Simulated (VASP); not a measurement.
# Mg3Sc (Pm-3m) in VASP: notebook

One crystal, Mg3Sc, is run at these levels: PBEsol; tasks: single point, relaxation of cell and atoms.

Everything below comes from runs of VASP 6.6.1. Logs are shortened: lines on timing, memory, paths and dates and some standing lists are left out, and cuts for length are marked.

### 1 The structure

Symmetry: Pm-3m, No. 221, cubic system. Conventional cell: a = 4.478 Å, b = 4.478 Å, c = 4.478 Å, α = 90.00°, β = 90.00°, γ = 90.00°. Around Mg (site symmetry 4/mmm) lie 8 Mg at 3.17 Å and 4 Sc at 3.17 Å. Sc (site symmetry m-3m) is surrounded by 12 Mg at 3.17 Å.

The cell comes from a database or a generator and needn't be the stable form of this composition.

### 2 Single point, PBEsol

INCAR

```
PREC = Accurate
ENCUT = 520
EDIFF = 1E-6
ISMEAR = -1
SIGMA = 0.05
LREAL = F
LASPH = T
NELM = 80
ALGO = Normal
ISIF = 2
LWAVE = F
LCHARG = F
GGA = PS
NBANDS = 16
```

KPOINTS

```
Automatic mesh
0
Gamma
  9 9 9
```

POSCAR

```
Mg3Sc
1.0
    4.4776561246      0.0000000000      0.0000000000
    0.0000000000      4.4776561246      0.0000000000
    0.0000000000      0.0000000000      4.4776561246
Mg Sc
3 1
Direct
    0.5000000000      0.5000000000      0.0000000000
    0.5000000000      0.0000000000      0.5000000000
    0.0000000000      0.5000000000      0.5000000000
    0.0000000000      0.0000000000      0.0000000000
```

Potentials or basis: VASP PAW PBE potentials, release 64 (Mg, Sc_sv).

Run with:

```
$ cat potpaw_PBE.64/Mg/POTCAR potpaw_PBE.64/Sc_sv/POTCAR > POTCAR
$ mpirun -np 1 vasp_std > vasp.out
```

OUTCAR:

```text
PREC = Accurate
   ENCUT = 520
   EDIFF = 1E-6
   ISMEAR = -1
   LREAL = F
   LASPH = T
   NELM = 80
   ISIF = 2
   GGA = PS

 ion  position               nearest neighbor table
   1  0.500  0.500  0.000-   2 3.17   3 3.17   4 3.17   2 3.17   3 3.17   2 3.17   4 3.17   2 3.17
                             3 3.17   4 3.17   3 3.17   4 3.17
   2  0.500  0.000  0.500-   1 3.17   3 3.17   4 3.17   1 3.17   4 3.17   1 3.17   3 3.17   1 3.17
                             3 3.17   4 3.17   4 3.17   3 3.17
   3  0.000  0.500  0.500-   1 3.17   2 3.17   4 3.17   1 3.17   4 3.17   2 3.17   4 3.17   4 3.17
                             1 3.17   2 3.17   1 3.17   2 3.17
   4  0.000  0.000  0.000-   1 3.17   2 3.17   3 3.17   2 3.17   3 3.17   1 3.17   3 3.17   3 3.17
                             1 3.17   2 3.17   2 3.17   1 3.17

  LATTYP: Found a simple cubic cell.
 ALAT       =     4.4776561246

  Lattice vectors:

 A1 = (   4.4776561246,   0.0000000000,   0.0000000000)
 A2 = (   0.0000000000,   4.4776561246,   0.0000000000)
 A3 = (   0.0000000000,   0.0000000000,   4.4776561246)

Analysis of symmetry for initial positions (statically):
=====================================================================
 Subroutine PRICEL returns:
 Original cell was already a primitive cell.

 Routine SETGRP: Setting up the symmetry group for a
 simple cubic supercell.

 Subroutine GETGRP returns: Found 48 space group operations
 (whereof 48 operations were pure point group operations)
 out of a pool of 48 trial point group operations.

The static configuration has the point symmetry O_h .

Analysis of symmetry for dynamics (positions and initial velocities):
=====================================================================
 Subroutine PRICEL returns:
 Original cell was already a primitive cell.

 Routine SETGRP: Setting up the symmetry group for a
 simple cubic supercell.

 Subroutine GETGRP returns: Found 48 space group operations
 (whereof 48 operations were pure point group operations)
 out of a pool of 48 trial point group operations.

The dynamic configuration has the point symmetry O_h .

 Subroutine INISYM returns: Found 48 space group operations
 (whereof 48 operations are pure point group operations),
 and found     1 'primitive' translations

----------------------------------------------------------------------------------------

                                     Primitive cell

  volume of cell :      89.7743

  direct lattice vectors                    reciprocal lattice vectors
     4.477656125  0.000000000  0.000000000     0.223331130  0.000000000  0.000000000
     0.000000000  4.477656125  0.000000000     0.000000000  0.223331130  0.000000000
     0.000000000  0.000000000  4.477656125     0.000000000  0.000000000  0.223331130

  length of vectors
     4.477656125  4.477656125  4.477656125     0.223331130  0.223331130  0.223331130

  position of ions in fractional coordinates (direct lattice)
     0.500000000  0.500000000  0.000000000
     0.500000000  0.000000000  0.500000000
     0.000000000  0.500000000  0.500000000
     0.000000000  0.000000000  0.000000000

  ion indices of the primitive-cell ions
   primitive index   ion index
                 1           1
                 2           2
                 3           3
                 4           4

----------------------------------------------------------------------------------------

 KPOINTS: Automatic mesh

Automatic generation of k-mesh.
 Grid dimensions read from file:
 generate k-points for:    9    9    9

 Generating k-lattice:

  Cartesian coordinates                     Fractional coordinates (reciprocal lattice)
     0.024814570  0.000000000  0.000000000     0.111111111  0.000000000  0.000000000
     0.000000000  0.024814570  0.000000000     0.000000000  0.111111111  0.000000000
     0.000000000  0.000000000  0.024814570     0.000000000  0.000000000  0.111111111

  Length of vectors
     0.024814570  0.024814570  0.024814570

  Shift w.r.t. Gamma in fractional coordinates (k-lattice)
     0.000000000  0.000000000  0.000000000

 Subroutine IBZKPT returns following result:
 ===========================================

 Found     35 irreducible k-points:

 Following reciprocal coordinates:
            Coordinates               Weight
  0.000000  0.000000  0.000000      1.000000
  0.111111  0.000000  0.000000      6.000000
  0.222222  0.000000  0.000000      6.000000
  0.333333  0.000000  0.000000      6.000000
  0.444444  0.000000  0.000000      6.000000
  0.111111  0.111111  0.000000     12.000000
[... 16 lines left out ...]
  0.333333  0.333333  0.111111     24.000000
  0.444444  0.333333  0.111111     48.000000
 [... further k-points ...]
   k-points           NKPTS =     35   k-points in BZ     NKDIM =     35   number of bands    NBANDS=     16
   number of dos      NEDOS =    301   number of ions     NIONS =      4
   total plane-waves  NPLWV =  46656
   dimension x,y,z NGX =    36 NGY =   36 NGZ =   36
   dimension x,y,z NGXF=    72 NGYF=   72 NGZF=   72
   ions per type =               3   1
   NGX,Y,Z   is equivalent  to a cutoff of  13.37, 13.37, 13.37 a.u.
   NGXF,Y,Z  is equivalent  to a cutoff of  26.73, 26.73, 26.73 a.u.
 SYSTEM =  unknown system
   PREC   = accura    normal or accurate (medium, high low for compatibility)
   ISTART =      0    job   : 0-new  1-cont  2-samecut
   ICHARG =      2    charge: 1-file 2-atom 10-const
   ISPIN  =      1    spin polarized calculation?
   LNONCOLLINEAR =      F non collinear calculations
   LSORBIT =      F    spin-orbit coupling
   LASPH  =      T    aspherical Exc in radial PAW
   ENCUT  =  520.0 eV  38.22 Ry    6.18 a.u.   8.33  8.33  8.33*2*pi/ulx,y,z
   NELM   =     80;   NELMIN=  2; NELMDL= -5     # of ELM steps
   EDIFF  = 0.1E-05   stopping-criterion for ELM
   LREAL  =      F    real-space projection
   EDIFFG = 0.1E-04   stopping-criterion for IOM
   NSW    =      0    number of steps for IOM
   IBRION =     -1    ionic relax: 0-MD 1-quasi-New 2-CG
   NFREE  =      0    steps in history (QN), initial steepest desc. (CG)
   ISIF   =      2    stress and relaxation
   ISYM   =      2    0-nonsym 1-usesym 2-fastsym
   POTIM  = 0.5000    time-step for ionic-motion
   TEBEG  =    0.0;   TEEND  =   0.0 temperature during run
   PSTRESS=    0.0 pullay stress
   NELECT =      17.0000    total number of electrons
   NUPDOWN=      -1.0000    fix difference up-down
   EMIN   =  10.00;   EMAX   =-10.00  energy-range for DOS
   EFERMI =   0.00;   METHOD = LEGACY
   ISMEAR =    -1;   SIGMA  =   0.05  broadening in eV -4-tet -1-fermi 0-gaus
   EFERMI_NEDOS =   21; number of points for ismear=-14 and -15
   IALGO  =     38    algorithm
   IMIX   =      4    mixing-type and parameters
     AMIX     =   0.40;   BMIX     =  1.00
     AMIX_MAG =   1.60;   BMIX_MAG =  1.00
  volume/ion in A,a.u.               =      22.44       151.46
  Fermi-wavevector in a.u.,A,eV,Ry     =   0.940099  1.776530 12.024648  0.883787
  Thomas-Fermi vector in A             =   2.067477
   LORBIT       =      0    0 simple, 1 ext, 2 COOP (PROOUT), +10 PAW based schemes
   GGA     = PS    functional components
   LHFCALC =     F    Hartree Fock is set to
   AEXX    =    0.0000 exact exchange contribution
   IVDW    =     0    specifies the selected vdW correction
   LEPSILON=     F    determine dielectric tensor
   LRPA    =     F    only Hartree local field effects (RPA)
 non-spin polarized calculation
  energy-cutoff  :      520.00
  volume of cell :       89.77
 maximum number of plane-waves:      2469
 NGX is ok and might be reduce to    36
   NGX = 17   NGY = 17   NGZ = 17

 number of electron      17.0000000 magnetization

 Free energy of the ion-electron system (eV)
  ---------------------------------------------------
  ext. energy  EPLUGINS =         0.00000000
  ---------------------------------------------------
  free energy    TOTEN  =       -11.90966035 eV

  energy without entropy =      -11.87379562  energy(sigma->0) =      -11.89172799

 E-fermi :   2.8847     XC(G=0):  -9.0587

 val. band max:        2.8834419749   @ k =   0.3333   0.1111   0.0000
 cond. band min:       2.8993704698   @ k =   0.4444   0.3333   0.2222
 fundamental gap:      0.0159284948
 Fermi energy:         2.8847468518

 k-point     1 :       0.0000    0.0000    0.0000
  band No.  band energies     occupation
      1     -46.6521      2.00000
      2     -25.3752      2.00000
      3     -25.3752      2.00000
      4     -25.3752      2.00000
      5      -3.5942      2.00000
      6       2.1849      2.00000
[... 8 lines left out ...]
     15       7.9326      0.00000
     16       7.9326      0.00000

 k-point     2 :       0.1111    0.0000    0.0000
  band No.  band energies     occupation
      1     -46.6521      2.00000
      2     -25.3761      2.00000
      3     -25.3751      2.00000
      4     -25.3751      2.00000
      5      -3.4974      2.00000
      6       1.7081      2.00000
[... 8 lines left out ...]
     15       7.8184      0.00000
     16       8.1234      0.00000

 k-point     3 :       0.2222    0.0000    0.0000
  band No.  band energies     occupation
      1     -46.6520      2.00000
      2     -25.3785      2.00000
      3     -25.3750      2.00000
      4     -25.3750      2.00000
      5      -3.2090      2.00000
      6       0.7226      2.00000
[... 8 lines left out ...]
     15       7.4820      0.00000
     16       8.7003      0.00000

 k-point     4 :       0.3333    0.0000    0.0000
  band No.  band energies     occupation
      1     -46.6519      2.00000
      2     -25.3811      2.00000
      3     -25.3748      2.00000
      4     -25.3748      2.00000
      5      -2.7361      2.00000
      6      -0.3128      2.00000
[... 8 lines left out ...]
     15       7.0471      0.00000
     16       7.8393      0.00000

 k-point     5 :       0.4444    0.0000    0.0000
  band No.  band energies     occupation
      1     -46.6519      2.00000
      2     -25.3829      2.00000
      3     -25.3747      2.00000
      4     -25.3747      2.00000
      5      -2.0964      2.00000
      6      -1.2503      2.00000
[... 8 lines left out ...]
     15       6.7458      0.00000
     16       7.2655      0.00000

 k-point     6 :       0.1111    0.1111    0.0000
  band No.  band energies     occupation
      1     -46.6520      2.00000
      2     -25.3761      2.00000
      3     -25.3760      2.00000
      4     -25.3751      2.00000
      5      -3.4009      2.00000
      6       1.6790      2.00000
[... 8 lines left out ...]
     15       7.8680      0.00000
     16       8.1579      0.00000
[... 267 lines left out ...]
 k-point    21 :       0.3333    0.2222    0.1111
  band No.  band energies     occupation
      1     -46.6518      2.00000
      2     -25.3807      2.00000
      3     -25.3779      2.00000
      4     -25.3755      2.00000
      5      -2.2773      2.00000
      6       0.0959      2.00000
[... 8 lines left out ...]
     15       7.0820      0.00000
     16       7.7923      0.00000

 k-point    22 :       0.4444    0.2222    0.1111
  band No.  band energies     occupation
      1     -46.6517      2.00000
      2     -25.3824      2.00000
      3     -25.3778      2.00000
      4     -25.3754      2.00000
      5      -1.6627      2.00000
      6      -0.8044      2.00000
[... 8 lines left out ...]
     15       6.6138      0.00000
     16       7.6164      0.00000

 k-point    23 :       0.3333    0.3333    0.1111
  band No.  band energies     occupation
      1     -46.6517      2.00000
      2     -25.3805      2.00000
      3     -25.3804      2.00000
      4     -25.3753      2.00000
      5      -1.8311      2.00000
      6       0.4396      2.00000
[... 8 lines left out ...]
     15       7.0165      0.00000
     16       7.8860      0.00000

 k-point    24 :       0.4444    0.3333    0.1111
  band No.  band energies     occupation
      1     -46.6517      2.00000
      2     -25.3821      2.00000
      3     -25.3803      2.00000
      4     -25.3752      2.00000
      5      -1.2466      2.00000
      6      -0.3730      2.00000
[... 8 lines left out ...]
     15       6.6565      0.00000
     16       7.5272      0.00000

 [... further k-points ...]
[... 5 lines left out ...]
  --------------------------------------------------------------------------------------
  -------------------------------------------------------------------------------------
  Total        0.0355422      0.0355422      0.0355422      0.0000000      0.0000000     -0.0000000
  in kB        0.6343109      0.6343109      0.6343109      0.0000000      0.0000000     -0.0000000
  external PRESSURE =       0.6343109 kB  Pullay stress =       0.0000000 kB

 VOLUME and BASIS-vectors are now :
 -----------------------------------------------------------------------------
  energy-cutoff  :      520.00
  volume of cell :       89.77
      direct lattice vectors                 reciprocal lattice vectors
     4.477656125  0.000000000  0.000000000     0.223331130  0.000000000  0.000000000
     0.000000000  4.477656125  0.000000000     0.000000000  0.223331130  0.000000000
     0.000000000  0.000000000  4.477656125     0.000000000  0.000000000  0.223331130

 POSITION                                       TOTAL-FORCE (eV/Angst)
 -----------------------------------------------------------------------------------
      2.23883      2.23883      0.00000         0.000000      0.000000      0.000000
      2.23883      0.00000      2.23883         0.000000      0.000000      0.000000
      0.00000      2.23883      2.23883         0.000000      0.000000      0.000000
      0.00000      0.00000      0.00000         0.000000      0.000000      0.000000
 -----------------------------------------------------------------------------------
    total drift:                                0.000000     -0.000000     -0.000000

  FREE ENERGIE OF THE ION-ELECTRON SYSTEM (eV)
  ---------------------------------------------------
  free  energy   TOTEN  =       -11.9096603543 eV

  energy  without entropy=      -11.8737956201  energy(sigma->0) =      -11.89172799
```

Run time: 23 s. Hardware: 1 thread of Intel Xeon 6975P-C (Granite Rapids), shared host; peak memory 0.22 GiB.

What came out:

- Free energy: -11.9097 eV
- Pressure: 0.1 GPa
- Band gap on the k mesh: none (metal or under the smearing width)

Caveat: the PAW data sets were made with another functional, which shifts forces and pressure a little.

### 3 Relaxation of cell and atoms, PBEsol

This run uses another cell than the first one, of 22.98 Å³/atom, 1.024 times its volume.

INCAR

```
SYSTEM = Mg3Sc
PREC = Accurate
ENCUT = 600
EDIFF = 1E-6
ISMEAR = -1
SIGMA = 0.05
LREAL = .FALSE.
LASPH = .TRUE.
NELM = 60
ALGO = Normal
ISIF = 3
LWAVE = .FALSE.
LCHARG = .FALSE.
GGA = PS
IBRION = 2
NSW = 80
EDIFFG = -0.01
```

KPOINTS

```
regular mesh
0
G
  9 9 9
  0 0 0
```

POSCAR

```
Mg3Sc
1.0
    4.5131437000      0.0000000000      0.0000000000
    0.0000000000      4.5131437000      0.0000000000
    0.0000000000      0.0000000000      4.5131437000
Mg Sc
3 1
Direct
    0.5000000000      0.5000000000      0.0000000000
    0.5000000000      0.0000000000      0.5000000000
    0.0000000000      0.5000000000      0.5000000000
    0.0000000000      0.0000000000      0.0000000000
```

Potentials or basis: VASP PAW PBE potentials, release 64 (Mg, Sc_sv).

Run with:

```
$ cat potpaw_PBE.64/Mg/POTCAR potpaw_PBE.64/Sc_sv/POTCAR > POTCAR
$ mpirun -np 1 vasp_std > vasp.out
```

Wall time 40 s (1 thread of Intel Xeon 6975P-C (Granite Rapids), shared host); peak memory 0.24 GiB.

Results (log left out):

| Quantity | Value |
| --- | --- |
| Free energy | -11.9105 eV |
| Relaxed volume | 22.48 Å³/atom |
| Relaxed cell | a = 4.480 Å, b = 4.480 Å, c = 4.480 Å, α = 90.00°, β = 90.00°, γ = 90.00° |
| Space group after relaxing (to 0.05 Å) | Pm-3m (No. 221) |
| Energy gained by relaxing | 1.5 meV/atom |
| Ionic steps | 3 |
| Pressure after relaxing | 0.0 GPa |
| Band gap on the k mesh | none (metal or under the smearing width) |

Step by step:
```
step  energy change (eV)  largest force (eV/Å)  pressure (GPa)  volume (Å³)
   1              0.0000                0.0000           -0.95        91.93
   2             -0.0060                0.0000           -0.10        90.13
   3             -0.0061                0.0000            0.00        89.93
```

Final structure:
```cif
data_structure
_symmetry_space_group_name_H-M 'P 1'
_symmetry_Int_Tables_number 1
_cell_length_a 4.4802
_cell_length_b 4.4802
_cell_length_c 4.4802
_cell_angle_alpha 90.000
_cell_angle_beta 90.000
_cell_angle_gamma 90.000
_cell_volume 89.93
loop_
_atom_site_label
_atom_site_type_symbol
_atom_site_fract_x
_atom_site_fract_y
_atom_site_fract_z
_atom_site_occupancy
Mg1 Mg 0.50000 0.50000 0.00000 1
Mg2 Mg 0.50000 0.00000 0.50000 1
Mg3 Mg 0.00000 0.50000 0.50000 1
Sc1 Sc 0.00000 0.00000 0.00000 1
```

Levels at points of the mesh, in eV from the Fermi level:
| k point | band 5 | band 6 | band 7 | band 8 | band 9 | band 10 | band 11 | band 12 |
| --- | --- | --- | --- | --- | --- | --- | --- | --- |
| (0.00, 0.00, 0.00) | -6.47 | -0.70 | -0.70 | 0.45 | 0.45 | 0.45 | 1.34 | 1.34 |

Caveat: the PAW data sets were made with another functional, which shifts forces and pressure a little.
